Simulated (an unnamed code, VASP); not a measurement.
## AlCo in two plane-wave programs

Aim: how closely do two programs agree when they are given the same cell, functional and k mesh? The cell is taken from a series of runs on this material, whose earlier steps may have relaxed, scaled, displaced or heated it; both programs get it as it stands.

Program: the unnamed code. Level of theory: plane waves, with VASP 6.6.1 beside it; PBEsol. Results are calculated unless marked as measured.

### 1. Set-up

It takes space group R-3m (No. 166, trigonal). Conventional cell: a = 4.111 Å, b = 4.111 Å, c = 4.830 Å, α = 90.00°, β = 90.00°, γ = 120.00°. Nearest to Al lie 8 Co at 2.41 to 2.51 Å. Nearest to Co lie 8 Al at 2.41 to 2.51 Å. Farther neighbours are not listed.

### 2. The unnamed code: zone-centre phonons, PBEsol

The unnamed code runs on its PAW soft_1 files.

Second derivatives magnify differences that forces hide, and they need a tight electronic threshold.

The input, input.yaml:

```yaml
crystal:
  lattice:
    - [2.8673796091, -0.0394955874, -0.0394955874]
    - [-0.0394955874, 2.8673796091, -0.0394955874]
    - [-0.0394955874, -0.0394955874, 2.8673796091]
  atoms:
    - { symbol: Al, position: [0.0, 0.0, 0.0] }
    - { symbol: Co, position: [0.5, 0.5, 0.5] }
kpoints:
  mp_grid: { grid: [16, 16, 16] }
hamiltonian:
  xc: pbesol
  pseudopotentials: { kind: paw, paw: { folder: soft_1 }, xc_functional: pbe }
scf:
  occupations: { method: methfessel_paxton, width: 0.2 }
output:
  eigenvalues: true
phonons:
  method: dfpt
```

Started as:

```console
> dft run input.yaml --threads 4 --pin off --max-ram 10240MiB --backend cpu --events-out ev --progress --plain --runs-dir out
```

Numbers of over 12 decimals in the logs are rounded to 6 here.

What it wrote:

```text
Engine: dft, aarch64-unknown-linux-gnu
Pseudopotentials: kind: paw
Pseudopotential: Al, paw, valence charge 3, recommended cutoff 420 eV (normal), soft_1/Al.paw
Pseudopotential: Co, paw, valence charge 17, recommended cutoff 420 eV (normal), soft_1/Co.paw
Functional definition: PBEsol
  exchange = pbesol_x
  correlation = pbesol_c
Crystal: 2 atoms, lattice volume = 23.562 Å³
Basis set: ecut = 420 eV, 455 PW (Γ), exchange–correlation on 40×40×40 points (8 copies of the dense FFT grid, shifted against one another)
Bands: 14, of which v1, the nominal top of the filled ones, is band 10 counted from 1 (9 counted from 0)
Symmetry: 12 space group operations
k-points: 1098 of 4096 (irreducible under 2 space group operations, time reversal used)
Non-local potential: Al, projectors of the file, l = 0: 2, l = 1: 2, l = 2: 1
Non-local potential: Co, projectors of the file, l = 0: 3, l = 1: 2, l = 2: 3, l = 3: 1
PAW form: soft (Blöchl's): semilocal exchange-correlation on the pseudo side does not see the compensation charge
PAW frozen core: Al, regenerated for the run's functional, and the local potential with it (the file was generated under x = pbe(κ = 0.804, μ = 0.219515), c = pbe(β = 0.066725))
PAW frozen core: Co, regenerated for the run's functional, and the local potential with it (the file was generated under x = pbe(κ = 0.804, μ = 0.219515), c = pbe(β = 0.066725))
PAW one-centre angular grid: Al, 110 points (default); XC on 64 Gauss nodes
PAW one-centre angular grid: Co, 590 points (default); XC on 64 Gauss nodes
Initial density: superposition of atomic densities (chi_scale 0.1, normalization cell, long waves kept (reshape's long-wave potential 0.00 eV rms))
Initial wavefunctions: pseudopotential atomic-orbital guess
Functional: x = pbesol(κ = 0.804, μ = 0.123457), c = pbesol(β = 0.046)
SCF iter   1: F=—  HF=-5618.967266 eV  |F-HF|=—  |Δ(HF+E_count)|=         —  Δρ=7.86e-2  dr2=1.26e0  ethr=3.10e-3  ⟨swp⟩=4.0  Hψ=69807  notcnv=0
preconditioner: auto → none  [metal: Δε(μ)=0.006 eV  Ē_g=8.369 eV  σ=0.200 eV  W_gap=0.03  n_scr=6 (ndim 8)  ℏωp=26.5 eV  f_vac=0.000  D(μ)=1.04/eV (n_scr^D=6)  sad-step TF]
SCF iter   2: F=—  HF=-5618.952400 eV  |F-HF|=—  |Δ(HF+E_count)|=   1.49e-2  S|Δr|=    0.00e0  Δρ=8.18e-2  dr2=1.39e0  ethr=3.10e-3  ⟨swp⟩=1.0  Hψ=24158  notcnv=0
SCF iter   3: F=—  HF=-5618.733931 eV  |F-HF|=—  |Δ(HF+E_count)|=   2.18e-1  S|Δr|=    0.00e0  Δρ=1.37e-2  dr2=3.92e-2  ethr=3.10e-3  ⟨swp⟩=2.5  Hψ=23421  notcnv=0
SCF iter   4: F=—  HF=-5618.725453 eV  |F-HF|=—  |Δ(HF+E_count)|=   8.48e-3  S|Δr|=    0.00e0  Δρ=8.09e-4  dr2=5.60e-5  ethr=1.96e-4  ⟨swp⟩=1.1  Hψ=23807  notcnv=0  defer=10
SCF iter   5: F=—  HF=-5618.725464 eV  |F-HF|=—  |Δ(HF+E_count)|=   1.05e-5  S|Δr|=    0.00e0  Δρ=4.08e-4  dr2=2.22e-5  ethr=2.80e-7  ⟨swp⟩=2.0  Hψ=26619  notcnv=0  defer=10
SCF iter   6: F=—  HF=-5618.725460 eV  |F-HF|=—  |Δ(HF+E_count)|=   3.51e-6  S|Δr|=    0.00e0  Δρ=7.04e-5  dr2=6.16e-7  ethr=1.11e-7  ⟨swp⟩=2.1  Hψ=19990  notcnv=0  defer=10
SCF iter   7: F=—  HF=-5618.725453 eV  |F-HF|=—  |Δ(HF+E_count)|=   7.61e-6  S|Δr|=    0.00e0  Δρ=5.49e-6  dr2=2.83e-9  ethr=3.08e-9  ⟨swp⟩=2.4  Hψ=21521  notcnv=0  defer=10
SCF iter   8: F=—  HF=-5618.725453 eV  |F-HF|=—  |Δ(HF+E_count)|=   1.01e-9  S|Δr|=    0.00e0  Δρ=4.49e-7  dr2=4.34e-11  ethr=1.41e-11  ⟨swp⟩=2.5  Hψ=25982  notcnv=0  defer=10
SCF iter   9: F=-5618.725453 eV  HF=-5618.725453 eV  |F-HF|=0.00e0  |Δ(HF+E_count)|=  1.82e-11  S|Δr|=    0.00e0  Δρ=6.55e-8  dr2=4.53e-13  ethr=1.00e-12  ⟨swp⟩=5.1  Hψ=61175  notcnv=0
SCF 1 converged in 9 iterations: F = -5618.725453 eV  dr2 = 4.53e-13
  greatest PAW one-centre occupation: 1.001 electrons in one spin orbital (limit 2), on the Co atom at site 1 (counted from 0), in its partial waves of l = 1
DFPT response loops at Γ: preconditioner auto → Kerker (q_TF=auto, 2.655 Å⁻¹) (partly filled bands, converged f_vac=0.000); β = 1.00, the filter's whole step (`scf.mixing.beta` (0.50) is not read by the response loops under this deck's `scf.mixing.preconditioner`; to damp them name `kerker` or `kerker_dos`, under which they read `scf.mixing.beta`, and type it under 1.00, their step now; both keys bind the ground state too); Broyden in place of MSR1
SCF converged after 9 iterations
Stability not checked: this state was not tested for a lower state beside it, because cold or Methfessel-Paxton smearing, or corrected tetrahedra, fill the levels in a way that the test cannot read (fill_not_monotonic; see scf.lower_state_search)
Free energy (F): -5618.725453 eV
Harris-Foulkes:  -5618.725453 eV  (|F-HF|=0.00e0)
Internal energy: -5618.727221 eV  (E = F + TS)
E sigma→0 (E₀):  -5618.725895 eV
Entropy (-TS):   0.001768 eV (0.884 meV/atom)
Fermi energy:    14.038932 eV
Step filling:    the computed levels leave a gap of 0.0008 eV = 0.0 smearing widths at the electron count; against every level under it full and every level over it empty, smearing changes F+E_penalty+E_count by +1.020 meV and its σ→0 estimate by +0.578 meV
--- Per-component energies (eV) ---
  E_band       = -290.533342
  E_kinetic    = 321.366403
  E_local      = -3514.700956  (includes V_loc(G=0)·N_el)
  E_nonlocal   = 449.829433
  E_hartree    = 1584.703433
  E_xc         = -130.888289
  E_vxc        = -150.121032  (∫ρ·V_xc dr)
  E_paw        = -2000.415637  (= ΣΔE_a)
  E_vpaw       = -566.314071  (= ΣTr[D̂ρ^β])
  E_aug_tail   = -0.000026  (compensation charges beyond the density's cutoff)
  E_ewald      = -2328.829140
  E_core_change = 0.207559  (= ΣΔE_core)
  E_smearing   = 0.001768  (= −TS)
  E_closure    = 0.000000  (closes the sum)
  Σ components = -5618.725453   (vs F -5618.725453, Δ=0.00e0)
--- Band table (eV; the first three rows and the last of 1098) ---
  k-point 0: bands = [... 6 lower, 11.1200, 13.1540, 13.2752, 13.2752, 19.7331, 19.9829, 19.9829, 22.7023]
  k-point 1: bands = [... 6 lower, 11.1400, 13.1251, 13.2367, 13.2675, 19.1554, 19.9355, 20.0825, 22.6942]
  k-point 2: bands = [... 6 lower, 11.1978, 13.0274, 13.1308, 13.2652, 17.8571, 20.2258, 20.3718, 22.6707]
  k-point 1097: bands = [... 6 lower, 10.2609, 13.8230, 13.8230, 16.1748, 16.1748, 16.6103, 18.1860, 19.1675]
--- Phonons (Γ-DFPT): 2 representative perturbations + reference, on 1098 of 4096 k-points (Σ response iterations 6) ---
  k mesh reduced under 2 symmetry operations, with k and −k counted as one. Each operation leaves every solved perturbation unchanged. A smaller set is not used because it would not reduce the number of displacements times k-points to solve
  ASR residual: 1.196e-5 → 0.000e0 eV/Å²; symmetrization residual: 2.690e-6 eV/Å²
  ASR residual per site (eV/Å²): 6.89e-6 1.20e-5
  Γ frequencies (cm⁻¹): 0.00 0.00 0.00 291.01 291.01 353.01
  non-analytic LO–TO correction: not included (Born effective charges unavailable; polar crystals: no LO–TO splitting at Γ)
```

It took 18 s on 4 threads of Arm Neoverse V2, shared host; peak memory 1.3 GiB.

### 3. VASP: zone-centre phonons, PBEsol

The same cell, functional, mesh and smearing now go to VASP, with its own data sets.

Lines of VASP's logs that name or quote its potential files are left out.

The input, INCAR:

```
SYSTEM = AlCo
PREC = Accurate
ENCUT = 600
EDIFF = 1E-08
NELM = 120
ISMEAR = 1
SIGMA = 0.2
LREAL = .FALSE.
ALGO = Normal
GGA = PS
NBANDS = 12
LASPH = .TRUE.
LORBIT = 11
LWAVE = .FALSE.
LCHARG = .FALSE.
ISIF = 2
IBRION = 8
GGA_COMPAT = .FALSE.
KPAR = 2
```

The input, POSCAR:

```
AlCo
1.0
    2.8673796091     -0.0394955874     -0.0394955874
   -0.0394955874      2.8673796091     -0.0394955874
   -0.0394955874     -0.0394955874      2.8673796091
Al Co
1 1
Direct
    0.0000000000      0.0000000000      0.0000000000
    0.5000000000      0.5000000000      0.5000000000
```

The input, KPOINTS:

```
Automatic mesh
0
Gamma
16 16 16
0 0 0
```

PAW data sets: Al and Co (PBE family, release 64).

Started as:

```console
> mpirun -np 2 vasp_std
```

What it wrote:

```text
[banner, memory and clock lines left out]
running    2 mpi-ranks, on    1 nodes
 distrk:  each k-point on    1 cores,    2 groups
 distr:  one band on    1 cores,    1 groups

 POSCAR found type information on POSCAR AlCo
 POSCAR found :  2 types and       2 ions
|                                                                             |
|               ----> ADVICE to this user running VASP <----                  |
|                                                                             |
|     You enforced a specific xc type in the INCAR file but a different       |
|     [... a line on the potential file left out ...]
|     I HOPE YOU KNOW WHAT YOU ARE DOING!                                     |
|                                                                             |

 LDA part: xc-table for (Slater+PW92), standard interpolation
 POSCAR, INCAR and KPOINTS ok, starting setup
 FFT: planning ... GRIDC
 FFT: planning ... GRID_SOFT
 FFT: planning ... GRID
 WAVECAR not read
 entering main loop
       N       E                     dE             d eps       ncg     rms          rms(c)
DAV:   1     0.385826256227E+02    0.38583E+02   -0.58203E+03 10048   0.118E+03
DAV:   2    -0.131590966749E+02   -0.51742E+02   -0.47666E+02 10216   0.190E+02
DAV:   3    -0.148872170052E+02   -0.17281E+01   -0.17097E+01 12096   0.411E+01
DAV:   4    -0.149149446525E+02   -0.27728E-01   -0.27718E-01 11304   0.461E+00
DAV:   5    -0.149158425868E+02   -0.89793E-03   -0.89791E-03 12244   0.919E-01    0.132E+01
DAV:   6    -0.182436993093E+02   -0.33279E+01   -0.72262E+01 11144   0.114E+02    0.191E+01
DAV:   7    -0.130705928448E+02    0.51731E+01   -0.33425E+01 11264   0.725E+01    0.189E+00
DAV:   8    -0.130432175052E+02    0.27375E-01   -0.22219E-01 10892   0.380E+00    0.120E+00
DAV:   9    -0.130292098506E+02    0.14008E-01   -0.22508E-02 13364   0.187E+00    0.337E-01
DAV:  10    -0.130286266882E+02    0.58316E-03   -0.53273E-04 11544   0.177E-01    0.135E-01
DAV:  11    -0.130286077054E+02    0.18983E-04   -0.22061E-05 12812   0.440E-02    0.150E-02
DAV:  12    -0.130286070436E+02    0.66179E-06   -0.13044E-06 13344   0.113E-02    0.500E-03
DAV:  13    -0.130286069458E+02    0.97765E-07   -0.17403E-07 11832   0.348E-03    0.867E-04
DAV:  14    -0.130286069718E+02   -0.26010E-07   -0.55188E-09  7020   0.797E-04    0.293E-04
DAV:  15    -0.130286069783E+02   -0.64852E-08   -0.11335E-09  5776   0.393E-04
   1 F= -.13028607E+02 E0= -.13029162E+02  d E =0.166395E-02
 Linear response reoptimize wavefunctions to high precision
DAV:   1    -0.130286069823E+02   -0.40051E-08   -0.28691E-10  6476   0.151E-04
DAV:   2    -0.130286069823E+02    0.18190E-11   -0.43905E-11  5632   0.730E-05
 Linear response DOF=           2
 Linear response progress:
  Degree of freedom:   1/  2
       N       E                     dE             d eps       ncg     rms          rms(c)
RMM:   1    -0.590258585214E-02   -0.59026E-02    0.19433E-03 59853   0.614E-01
RMM:   2    -0.562521868411E-02    0.27737E-03   -0.12213E-04 39538   0.219E-01    0.583E-02
RMM:   3    -0.561346496969E-02    0.11754E-04   -0.10918E-04 42627   0.801E-02    0.286E-02
RMM:   4    -0.568780452185E-02   -0.74340E-04   -0.42044E-05 42795   0.476E-02    0.596E-03
RMM:   5    -0.569324772096E-02   -0.54432E-05   -0.25725E-06 43900   0.121E-02    0.217E-03
RMM:   6    -0.569430476660E-02   -0.10570E-05   -0.15269E-07 40244   0.451E-03    0.151E-03
RMM:   7    -0.569444669204E-02   -0.14193E-06   -0.51253E-08 39586   0.257E-03    0.650E-04
RMM:   8    -0.569428181595E-02    0.16488E-06   -0.11582E-08 46702   0.744E-04    0.300E-04
RMM:   9    -0.569458201835E-02   -0.30020E-06   -0.96178E-10 46548   0.200E-04    0.827E-05
RMM:  10    -0.569460892418E-02   -0.26906E-07   -0.15737E-10 47287   0.692E-05    0.113E-05
RMM:  11    -0.569462538518E-02   -0.16461E-07   -0.16381E-10 46356   0.283E-05    0.796E-06
RMM:  12    -0.569462830814E-02   -0.29230E-08   -0.61002E-11 48890   0.128E-05    0.226E-06
 first order change of Fermi-energy  -0.11742E-03
 force on displaced ion       1 direction 1 :  -6.718  -0.914  -0.914
 Linear response progress:
  Degree of freedom:   2/  2
       N       E                     dE             d eps       ncg     rms          rms(c)
RMM:   1    -0.167732869952E+00   -0.16773E+00   -0.10574E-01 39715   0.258E+00
RMM:   2    -0.167441447169E+00    0.29142E-03   -0.25278E-03 39608   0.527E-01    0.163E-01
RMM:   3    -0.167373572228E+00    0.67875E-04   -0.16984E-04 41629   0.108E-01    0.975E-02
RMM:   4    -0.167717383973E+00   -0.34381E-03   -0.20980E-04 44129   0.110E-01    0.724E-03
RMM:   5    -0.167686825602E+00    0.30558E-04   -0.50513E-06 45741   0.233E-02    0.526E-03
RMM:   6    -0.167673526154E+00    0.13299E-04   -0.37441E-07 40914   0.719E-03    0.405E-03
RMM:   7    -0.167639309219E+00    0.34217E-04   -0.11864E-07 38721   0.476E-03    0.254E-04
RMM:   8    -0.167635886262E+00    0.34230E-05   -0.23993E-08 47535   0.141E-03    0.116E-04
RMM:   9    -0.167636297179E+00   -0.41092E-06   -0.66850E-09 48215   0.371E-04    0.297E-05
RMM:  10    -0.167636190792E+00    0.10639E-06   -0.50356E-09 48596   0.127E-04    0.208E-05
RMM:  11    -0.167636182524E+00    0.82675E-08   -0.49323E-09 48701   0.643E-05    0.327E-06
 first order change of Fermi-energy  -0.11522E-02
 force on displaced ion       2 direction 1 :  -6.721  -0.914  -0.914
 Linear response finished
```

Parts of OUTCAR (step 3):

```text
ion  position               nearest neighbor table
   1  0.000  0.000  0.000-   2 2.41   2 2.41   2 2.51   2 2.51   2 2.51   2 2.51   2 2.51   2 2.51

  LATTYP: Found a trigonal (rhomboedric) cell.
 ALAT       =     2.8679235739
 COS(alpha) =    -0.0273481065

 Subroutine GETGRP returns: Found 12 space group operations
 (whereof 12 operations were pure point group operations)

The static configuration has the point symmetry D_3d.

 Found    417 irreducible k-points:

   k-points           NKPTS =    417   k-points in BZ     NKDIM =    417   number of bands    NBANDS=     12

   dimension x,y,z NGX =    24 NGY =   24 NGZ =   24
   dimension x,y,z NGXF=    48 NGYF=   48 NGZF=   48

   ENCUT  =  600.0 eV  44.10 Ry    6.64 a.u.   5.73  5.73  5.73*2*pi/ulx,y,z

   NELECT =      12.0000    total number of electrons

 k-points in reciprocal lattice and weights: Automatic mesh
   0.00000000  0.00000000  0.00000000       0.000
   0.06250000  0.00000000  0.00000000       0.001
   0.12500000  0.00000000  0.00000000       0.001
   0.18750000  0.00000000  0.00000000       0.001
   0.25000000  0.00000000  0.00000000       0.001
   0.31250000  0.00000000  0.00000000       0.001
   0.37500000  0.00000000  0.00000000       0.001
   0.43750000 -0.00000000  0.00000000       0.001
   0.50000000  0.00000000  0.00000000       0.001
[...]
-0.43750000  0.50000000  0.43750000       0.001
   0.50000000  0.50000000  0.50000000       0.000

 average (electrostatic) potential at core
       1 -69.2309       2 -77.8291

  Total       -1.1502194     -1.1502194     -1.1502194      0.5796189      0.5796189      0.5796189
  in kB      -78.2141282    -78.2141282    -78.2141282     39.4136915     39.4136915     39.4136915
  external PRESSURE =     -78.2141282 kB  Pullay stress =       0.0000000 kB

  energy-cutoff  :      600.00
  volume of cell :       23.56
      direct lattice vectors                 reciprocal lattice vectors
     2.867379609 -0.039495587 -0.039495587     0.348884709  0.004872692  0.004872692
    -0.039495587  2.867379609 -0.039495587     0.004872692  0.348884709  0.004872692
    -0.039495587 -0.039495587  2.867379609     0.004872692  0.004872692  0.348884709

 POSITION                                       TOTAL-FORCE (eV/Angst)
 -----------------------------------------------------------------------------------
      0.00000      0.00000      0.00000         0.000000     -0.000000      0.000000
      1.39419      1.39419      1.39419        -0.000000      0.000000      0.000000
 -----------------------------------------------------------------------------------
    total drift:                                0.000000     -0.000000     -0.000000

 Eigenvectors and eigenvalues of the dynamical matrix
 ----------------------------------------------------

   1 f  =   10.624129 THz    66.753372 2PiTHz  354.382802 cm-1    43.937848 meV
             X         Y         Z           dx          dy          dz
      0.000000  0.000000  0.000000     0.478154    0.478154    0.478154
      1.394194  1.394194  1.394194    -0.323576   -0.323576   -0.323576

   2 f  =    8.755102 THz    55.009931 2PiTHz  292.038783 cm-1    36.208178 meV
             X         Y         Z           dx          dy          dz
      0.000000  0.000000  0.000000    -0.126974   -0.511701    0.638675
      1.394194  1.394194  1.394194     0.085931    0.346301   -0.432232

   3 f  =    8.755102 THz    55.009931 2PiTHz  292.038783 cm-1    36.208178 meV
             X         Y         Z           dx          dy          dz
      0.000000  0.000000  0.000000     0.664170   -0.442048   -0.222123
      1.394194  1.394194  1.394194    -0.449486    0.299162    0.150325

   4 f/i=    0.000669 THz     0.004204 2PiTHz    0.022320 cm-1     0.002767 meV
             X         Y         Z           dx          dy          dz
      0.000000  0.000000  0.000000    -0.323576   -0.323576   -0.323576
      1.394194  1.394194  1.394194    -0.478154   -0.478154   -0.478154

   5 f/i=    0.000817 THz     0.005134 2PiTHz    0.027258 cm-1     0.003380 meV
             X         Y         Z           dx          dy          dz
      0.000000  0.000000  0.000000    -0.433956    0.342788    0.091168
      1.394194  1.394194  1.394194    -0.641223    0.506511    0.134712

   6 f/i=    0.000817 THz     0.005134 2PiTHz    0.027258 cm-1     0.003380 meV
             X         Y         Z           dx          dy          dz
      0.000000  0.000000  0.000000     0.145273    0.303181   -0.448454
      1.394194  1.394194  1.394194     0.214658    0.447986   -0.662644

 ELASTIC MODULI CONTR FROM IONIC RELAXATION (kBar)
 Direction    XX          YY          ZZ          XY          YZ          ZX
 --------------------------------------------------------------------------------
 XX           0.0000      0.0000      0.0000      0.0000      0.0000      0.0000
 YY           0.0000      0.0000      0.0000      0.0000      0.0000      0.0000
 ZZ           0.0000      0.0000      0.0000      0.0000      0.0000      0.0000
 XY           0.0000      0.0000      0.0000      0.0000      0.0000      0.0000
 YZ           0.0000      0.0000      0.0000      0.0000      0.0000      0.0000
 ZX           0.0000      0.0000      0.0000      0.0000      0.0000      0.0000
 --------------------------------------------------------------------------------
```

This run has no spin polarisation, so a moment on Co, if there is one, isn't seen.

### 4. Comparison

Known differences besides the potentials themselves: the data sets hold 20 valence electrons in the unnamed code (on its PAW soft_1 files) and 12 in VASP; the cutoff is 420 eV in the unnamed code and 600 eV in VASP; the unnamed code makes its cores anew for this functional, VASP keeps those of its PBE data sets. Total energies have different zeros and are not compared.

Both answers:

```csv
quantity,unnamed code,VASP,difference
optical mode 1 to 2 (cm⁻¹),291.0,292.0,-0.35 %
optical mode 3 (cm⁻¹),353.0,354.4,-0.39 %
```

Modes are paired by rising frequency, not by their patterns, so a pair may set unlike modes beside each other; they are those without the splitting of longitudinal modes.

### 5. Outcome

```yaml
r_m_s_difference_of_the_optical_zone_centre_modes_each_program_s_sorted_by_frequency_zone_centre_phonons_pbesol: 1.2 cm⁻¹
```

In words: The r.m.s. difference of the optical zone-centre modes, each program's sorted by frequency is 1.2 cm⁻¹ (zone-centre phonons, PBEsol). The data sets hold unlike numbers of valence electrons (20 in the unnamed code and 12 in VASP), so part of the differences may come from the potentials. How closely two codes agree says nothing of how well the functional describes the real material.

[Lines on the potential files, build, host, timing and source positions are cut from VASP's logs without a mark.]

[Logs are printed without paths, hosts, clocks, repeated set-up lines and the standing remarks that a program may print on its own settings, such as how far it seeks lower states.]

[Hosts, paths, dates, database ids (printed as entryN), source tags and the programs' standing remarks are cut or masked in the printed files.]

[VASP runs that did not converge can be left out without a line of their own.]
